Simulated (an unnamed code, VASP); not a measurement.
# TaC: VASP beside the unnamed code, part 2 of 2

One calculation is typed for both programs; each brings its own data sets. How far apart do they land? The cell is taken from a series of runs on this material, whose earlier steps may have relaxed, scaled, displaced or heated it; both programs get it as it stands.

VASP 6.6.1 and the unnamed code.

So far: The starting structure; VASP: elastic constants, PBEsol.

## Step 3: unnamed code: elastic constants, PBEsol

Level of this step: the unnamed code beside VASP: Kohn-Sham DFT, plane waves, PBEsol (unnamed code).

The unnamed code runs on its default PAW (the set named soft_2) files.

The same cell, functional, mesh and smearing now go to the unnamed code.

The input, input.yaml:

```yaml
crystal:
  lattice:
    - [0.0, 2.2202478293, 2.2202478293]
    - [2.2202478293, 0.0, 2.2202478293]
    - [2.2202478293, 2.2202478293, 0.0]
  atoms:
    - { symbol: Ta, position: [0.0, 0.0, 0.0] }
    - { symbol: C, position: [0.5, 0.5, 0.5] }
kpoints:
  mp_grid: { grid: [20, 20, 20] }
hamiltonian:
  xc: pbesol
scf:
  occupations: { method: fermi_dirac, width: 0.15 }
output:
  forces: true
  stress: true
  eigenvalues: true
elastic:
  mode: relaxed_ion
  amplitude: 0.01
basis:
  ecutwfc: 320
```

On the command line:

```console
$ dft run input.yaml --threads 8 --pin off --max-ram 14336MiB --backend cpu --events-out ev --progress --plain --runs-dir out
```

Numbers of over 12 decimals in the logs are rounded to 6 here.

The program printed:

```text
Warning: basis.ecutwfc = 320 eV is below the records' recommended 420 eV, and the density's cutoff is lower with it unless basis.ecutrho_ratio is high enough to keep the records' density cutoff: compare with a run at a higher cutoff
band count auto-derived: 14 (N_el = 17.0; filled up to band 9; 13 by the electrons, moments and atoms)
Engine: dft, aarch64-unknown-linux-gnu
Pseudopotentials: kind: paw
Pseudopotential: Ta, paw, valence charge 13, recommended cutoff 420 eV (normal), Ta.paw
Pseudopotential: C, paw, valence charge 4, recommended cutoff 420 eV (normal), C.paw
Functional definition: PBEsol
  exchange = pbesol_x
  correlation = pbesol_c
Crystal: 2 atoms, lattice volume = 21.889 Å³
Basis set: ecut = 320 eV, 283 PW (Γ), exchange–correlation on 40×40×40 points (8 copies of the dense FFT grid, shifted against one another)
Bands: 14, of which v1, the nominal top of the filled ones, is band 9 counted from 1 (8 counted from 0)
Symmetry: 48 space group operations
Space group: Fm-3m (ITA 225), of the structure as read, at distance tolerance 2.8e-5 Å
k-points: 256 of 8000
Non-local potential: Ta, projectors of the file, l = 0: 3, l = 1: 2, l = 2: 2, l = 3: 1
Non-local potential: C, projectors of the file, l = 0: 2, l = 1: 2, l = 2: 1
PAW form: soft (Blöchl's): semilocal exchange-correlation on the pseudo side does not see the compensation charge
PAW frozen core: Ta, regenerated for the run's functional, and the local potential with it (the file was generated under x = pbe(κ = 0.804, μ = 0.219515), c = pbe(β = 0.066725))
PAW frozen core: C, regenerated for the run's functional, and the local potential with it (the file was generated under x = pbe(κ = 0.804, μ = 0.219515), c = pbe(β = 0.066725))
PAW one-centre angular grid: Ta, 590 points (default); XC on 64 Gauss nodes
PAW one-centre angular grid: C, 110 points (default); XC on 64 Gauss nodes
Initial density: superposition of atomic densities (neutral atoms: chi_scale 0, normalization atom), corrected by the library's trained network
Initial wavefunctions: pseudopotential atomic-orbital guess
Functional: x = pbesol(κ = 0.804, μ = 0.123457), c = pbesol(β = 0.046)
SCF iter   1: F=—  HF=-10054.488660 eV  |F-HF|=—  |Δ(HF+E_count)|=         —  Δρ=1.15e-2  dr2=3.06e-2  ethr=1.77e-3  ⟨swp⟩=5.3  Hψ=17363  notcnv=0
preconditioner: auto → none  [metal: Δε(μ)=0.019 eV  Ē_g=11.444 eV  σ=0.150 eV  W_gap=0.03  n_scr=8 (ndim 8)  ℏωp=23.8 eV  f_vac=0.000  D(μ)=0.62/eV (n_scr^D=0)  sad-step TF]
SCF iter   2: F=—  HF=-10054.484967 eV  |F-HF|=—  |Δ(HF+E_count)|=   3.69e-3  Δρ=7.65e-3  dr2=1.48e-2  ethr=1.80e-4  ⟨swp⟩=1.0  Hψ=5632  notcnv=0
SCF iter   3: F=—  HF=-10054.481538 eV  |F-HF|=—  |Δ(HF+E_count)|=   3.43e-3  Δρ=9.15e-4  dr2=1.11e-4  ethr=8.73e-5  ⟨swp⟩=2.0  Hψ=4423  notcnv=0
SCF iter   4: F=—  HF=-10054.481487 eV  |F-HF|=—  |Δ(HF+E_count)|=   5.06e-5  Δρ=1.92e-4  dr2=5.15e-6  ethr=6.52e-7  ⟨swp⟩=2.5  Hψ=5907  notcnv=0
SCF iter   5: F=—  HF=-10054.481484 eV  |F-HF|=—  |Δ(HF+E_count)|=   3.43e-6  Δρ=2.14e-5  dr2=6.67e-8  ethr=3.03e-8  ⟨swp⟩=2.2  Hψ=4471  notcnv=0
SCF iter   6: F=—  HF=-10054.481484 eV  |F-HF|=—  |Δ(HF+E_count)|=   7.92e-7  Δρ=2.12e-6  dr2=3.87e-10  ethr=3.92e-10  ⟨swp⟩=2.3  Hψ=5080  notcnv=0
SCF iter   7: F=—  HF=-10054.481484 eV  |F-HF|=—  |Δ(HF+E_count)|=  8.19e-11  Δρ=2.45e-7  dr2=5.96e-12  ethr=2.28e-12  ⟨swp⟩=2.2  Hψ=5831  notcnv=0
SCF iter   8: F=-10054.481484 eV  HF=-10054.481484 eV  |F-HF|=0.00e0  |Δ(HF+E_count)|=  1.82e-12  Δρ=1.10e-8  dr2=1.54e-14  ethr=1.00e-12  ⟨swp⟩=3.4  Hψ=13689  notcnv=0
SCF 1 converged in 8 iterations: F = -10054.481484 eV  dr2 = 1.54e-14
  greatest PAW one-centre occupation: 0.999 electrons in one spin orbital (limit 2), on the Ta atom at site 0 (counted from 0), in its partial waves of l = 0
Crystal: 2 atoms, lattice volume = 21.452 Å³
Symmetry: 16 space group operations
k-points: 641 of 8000
Initial density: handed on by an earlier stage of this run
Initial wavefunctions: those handed on with the density
iter 1 solved again at ethr=4.59e-5 eV; its pass at ethr=3.10e-3 eV (dr2=7.80e-3 eV) is discarded
SCF iter   1: F=—  HF=-10054.460307 eV  |F-HF|=—  |Δ(HF+E_count)|=         —  Δρ=6.18e-3  dr2=7.73e-3  ethr=4.59e-5  ⟨swp⟩=1.0  Hψ=55160  notcnv=0
preconditioner: auto → none  [metal: Δε(μ)=0.010 eV  Ē_g=11.696 eV  σ=0.150 eV  W_gap=0.02  n_scr=8 (ndim 8)  ℏωp=24.1 eV  f_vac=0.000  D(μ)=0.60/eV (n_scr^D=0)]
[...]
SCF 5 converged in 4 iterations: F = -10054.475507 eV  dr2 = 4.52e-14
Crystal: 2 atoms, lattice volume = 21.887 Å³
Symmetry: 8 space group operations
k-points: 1166 of 8000
[...]
preconditioner: auto → none  [metal: Δε(μ)=0.006 eV  Ē_g=11.476 eV  σ=0.150 eV  W_gap=0.01  n_scr=8 (ndim 8)  ℏωp=23.8 eV  f_vac=0.000  D(μ)=0.62/eV (n_scr^D=0)]
[...]
SCF 6 converged in 6 iterations: F = -10054.476374 eV  dr2 = 2.79e-14
[...]
preconditioner: auto → none  [metal: Δε(μ)=0.005 eV  Ē_g=11.476 eV  σ=0.150 eV  W_gap=0.01  n_scr=8 (ndim 8)  ℏωp=23.8 eV  f_vac=0.000  D(μ)=0.62/eV (n_scr^D=0)]
[...]
preconditioner: auto → none  [metal: Δε(μ)=0.007 eV  Ē_g=11.477 eV  σ=0.150 eV  W_gap=0.01  n_scr=8 (ndim 8)  ℏωp=23.8 eV  f_vac=0.000  D(μ)=0.62/eV (n_scr^D=0)]
SCF iter   2: F=—  HF=-10054.480110 eV  |F-HF|=—  |Δ(HF+E_count)|=   1.31e-6  Δρ=6.84e-5  dr2=2.79e-8  ethr=1.00e-12  ⟨swp⟩=2.0  Hψ=34949  notcnv=0
SCF iter   3: F=—  HF=-10054.480110 eV  |F-HF|=—  |Δ(HF+E_count)|=   4.38e-7  Δρ=1.42e-7  dr2=1.21e-12  ethr=1.00e-12  ⟨swp⟩=2.0  Hψ=25533  notcnv=0
SCF iter   4: F=-10054.480110 eV  HF=-10054.480110 eV  |F-HF|=3.64e-12  |Δ(HF+E_count)|=  9.09e-12  Δρ=2.61e-8  dr2=4.17e-14  ethr=1.00e-12  ⟨swp⟩=4.5  Hψ=52302  notcnv=0
SCF 8 converged in 4 iterations: F = -10054.480110 eV  dr2 = 4.17e-14
SCF iter   1: F=—  HF=-10054.480109 eV  |F-HF|=—  |Δ(HF+E_count)|=         —  Δρ=1.37e-4  dr2=1.12e-7  ethr=1.00e-12  ⟨swp⟩=10.4  Hψ=129165  notcnv=0
SCF iter   2: F=—  HF=-10054.480110 eV  |F-HF|=—  |Δ(HF+E_count)|=   1.31e-6  Δρ=6.84e-5  dr2=2.79e-8  ethr=1.00e-12  ⟨swp⟩=2.1  Hψ=35035  notcnv=0
SCF iter   3: F=—  HF=-10054.480110 eV  |F-HF|=—  |Δ(HF+E_count)|=   4.38e-7  Δρ=1.42e-7  dr2=1.21e-12  ethr=1.00e-12  ⟨swp⟩=2.0  Hψ=25538  notcnv=0
SCF iter   4: F=-10054.480110 eV  HF=-10054.480110 eV  |F-HF|=3.64e-12  |Δ(HF+E_count)|=  1.09e-11  Δρ=2.62e-8  dr2=4.21e-14  ethr=1.00e-12  ⟨swp⟩=4.5  Hψ=52210  notcnv=0
SCF 9 converged in 4 iterations: F = -10054.480110 eV  dr2 = 4.21e-14
SCF converged after 8 iterations
Free energy (F): -10054.481484 eV
Harris-Foulkes:  -10054.481484 eV  (|F-HF|=0.00e0)
Internal energy: -10054.435597 eV  (E = F + TS)
E sigma→0 (E₀):  -10054.458541 eV
Entropy (-TS):   -0.045887 eV (-22.944 meV/atom)
Fermi energy:    20.079252 eV
--- Per-component energies (eV) ---
  E_band       = -62.697579
  E_kinetic    = 457.711202
  E_local      = -548.533637  (includes V_loc(G=0)·N_el)
  E_nonlocal   = 43.309277
  E_hartree    = 186.320582
  E_xc         = -266.636769
  E_vxc        = -265.682608  (∫ρ·V_xc dr)
  E_paw        = -8367.813301  (= ΣΔE_a)
  E_vpaw       = -122.143449  (= ΣTr[D̂ρ^β])
  E_aug_tail   = 0.000472  (compensation charges beyond the density's cutoff)
  E_ewald      = -1559.028171
  E_core_change = 0.234747  (= ΣΔE_core)
  E_smearing   = -0.045887  (= −TS)
  E_closure    = 0.000000  (closes the sum)
  Σ components = -10054.481484   (vs F -10054.481484, Δ=0.00e0)
--- Forces (eV/Å), atoms counted from 1 ---
  atom   1  Ta    -0.00000000    -0.00000000    -0.00000000
  atom   2  C      0.00000000     0.00000000     0.00000000
  max |Σ_I F_I| component: 5.52e-30 eV/Å
--- Stress (GPa, compression-positive) ---
        0.281532      -0.000000       0.000000
        0.000000       0.281532      -0.000000
       -0.000000       0.000000       0.281532
  P = ⅓ Tr σ = 0.2815 GPa (2.815 kbar)
--- Band table (eV; the first three rows and the last of 256) ---
  k-point 0: bands = [... 5 lower, 18.7094, 18.7094, 18.7094, 19.6271, 19.6271, 19.6271, 20.7419, 20.7419, ... 1 higher]
  k-point 1: bands = [... 5 lower, 18.2946, 18.5807, 18.5807, 19.2858, 19.2858, 19.8854, 21.3541, 21.3541, ... 1 higher]
  k-point 2: bands = [... 5 lower, 17.5187, 17.9754, 17.9754, 19.2717, 19.2717, 20.2409, 22.3964, 22.3964, ... 1 higher]
  k-point 255: bands = [... 5 lower, 14.7530, 15.0584, 15.0584, 21.7234, 21.7234, 24.2673, 25.1210, 26.6056, ... 1 higher]
--- Elastic constants: 2 strain directions × 4 members + reference (group order 48) ---
  dense FFT box of the reference and of every strained cell: 20×20×20
  strains applied: 11, 23; error gains: componentwise 1.00 (the most a stress slope's error grows in a printed constant), spectral 1.73 (1 for all six strains in a standard setting)
  C = ∂σ_k/∂η_j (tension-positive GPa; Voigt order 11 22 33 23 13 12):
       777.833    126.979    126.979      0.000     -0.000      0.000
       126.979    777.833    126.979     -0.000     -0.000      0.000
       126.979    126.979    777.833      0.000      0.000     -0.000
         0.000     -0.000     -0.000    184.725      0.000     -0.000
         0.000     -0.000      0.000      0.000    184.725     -0.000
         0.000     -0.000      0.000     -0.000     -0.000    184.725
  reference stress σ⁰ (GPa):     -0.282     -0.282     -0.282      0.000      0.000      0.000
  C* (energy form; C + prestress term) asymmetry max|C*_kj − C*_jk| = 2.842e-14 GPa — a small one proves nothing (zero by symmetry where the batch's group is 432, −43m or m−3m); a large one is finite-difference/SCF noise where every solve meets its electron count
  moduli (Voigt/Reuss/Hill, GPa): K = 343.93/343.93/343.93   G = 241.01/223.35/232.18   E = 568.59   ν = 0.224
  mechanically stable: yes (min eigenvalue of sym C = 184.73 GPa)
  strain η (Voigt 11):  stress-route row diagonal C_11 = 777.83 GPa, energy-path curvature d²(F+E_count+ΔE)/dδ²/Ω₀ = 777.80 GPa
    cells at ±δ against ±2δ: C11 778.96 and 782.33 GPa, apart by 0.43 % of the column's largest entry
         δ    σ_11 (GPa)             F (eV)   n_scf  n_hpsi   n_pw
    -2.000e-2     -17.6518      -10054.4577225       8  157728    295   relax 0 steps, max|allowed force component| 3.75e-30 eV/Å
    -1.000e-2      -8.5061      -10054.4755072       4  138025    296   relax 0 steps, max|allowed force component| 2.47e-31 eV/Å
     1.000e-2       7.0730      -10054.4765818       5  167921    302   relax 0 steps, max|allowed force component| 5.42e-31 eV/Å
     2.000e-2      13.6413      -10054.4624302       7  149982    303   relax 0 steps, max|allowed force component| 1.77e-30 eV/Å
  strain η (Voigt 23):  stress-route row diagonal C_44 = 184.73 GPa, energy-path curvature d²(F+E_count+ΔE)/dδ²/Ω₀ = 184.81 GPa
    cells at ±δ against ±2δ: C44 184.69 and 184.60 GPa, apart by 0.05 % of the column's largest entry
         δ    σ_23 (GPa)             F (eV)   n_scf  n_hpsi   n_pw
    -2.000e-2      -3.6920      -10054.4763745       6  266273    296   relax 0 steps, max|allowed force component| 5.92e-30 eV/Å
    -1.000e-2      -1.8469      -10054.4801103       4  255950    297   relax 0 steps, max|allowed force component| 3.40e-30 eV/Å
     1.000e-2       1.8469      -10054.4801103       4  255312    297   relax 0 steps, max|allowed force component| 1.13e-29 eV/Å
     2.000e-2       3.6920      -10054.4763745       7  261747    296   relax 0 steps, max|allowed force component| 5.47e-30 eV/Å
```

Run time: 12 s. Hardware: 8 threads of Arm Neoverse V2, shared host; peak memory 0.55 GiB.

## Step 4: Side by side

Known differences besides the potentials themselves: the data sets hold 17 valence electrons in the unnamed code (on its default PAW (the set named soft_2) files) and 15 in VASP; the cutoff is 320 eV in the unnamed code and 600 eV in VASP; the unnamed code makes its cores anew for this functional, VASP keeps those of its PBE data sets; VASP takes each elastic constant from one size of strain, the unnamed code from those that its log lists; the unnamed code's log warns that its cutoff lies below the recommended one. Total energies have different zeros and are not compared.

The two programs side by side:

| quantity | unnamed code | VASP | difference |
| --- | --- | --- | --- |
| C11 (GPa) | 777.8 | 783.4 | -0.71 % |
| C22 (GPa) | 777.8 | 783.4 | -0.71 % |
| C33 (GPa) | 777.8 | 783.4 | -0.71 % |
| C12 (GPa) | 127.0 | 128.5 | -1.21 % |
| C13 (GPa) | 127.0 | 128.5 | -1.21 % |
| C23 (GPa) | 127.0 | 128.5 | -1.21 % |
| C44 (GPa) | 184.7 | 183.5 | +0.65 % |
| C55 (GPa) | 184.7 | 183.5 | +0.65 % |
| C66 (GPa) | 184.7 | 183.5 | +0.65 % |

## Step 5: What came out

* difference in C12 (elastic constants, PBEsol): -1.2 %

In words: The difference in C12 is -1.2 % (elastic constants, PBEsol), within the 5 % picked in this series as the mark of a large difference. The data sets hold unlike numbers of valence electrons (17 in the unnamed code and 15 in VASP), so part of the differences may come from the potentials. Such differences can come from data sets, numerical settings and the points named under the comparisons, not from the functional's error against experiment.

[Lines on the potential files, build, host, timing and source positions are cut from VASP's logs without a mark.]

[Logs are printed without paths, hosts, clocks, repeated set-up lines and the standing remarks that a program may print on its own settings, such as how far it seeks lower states.]

[Hosts, paths, dates, database ids (printed as entryN), source tags and the programs' standing remarks are cut or masked in the printed files.]

[VASP runs that did not converge can be left out without a line of their own.]
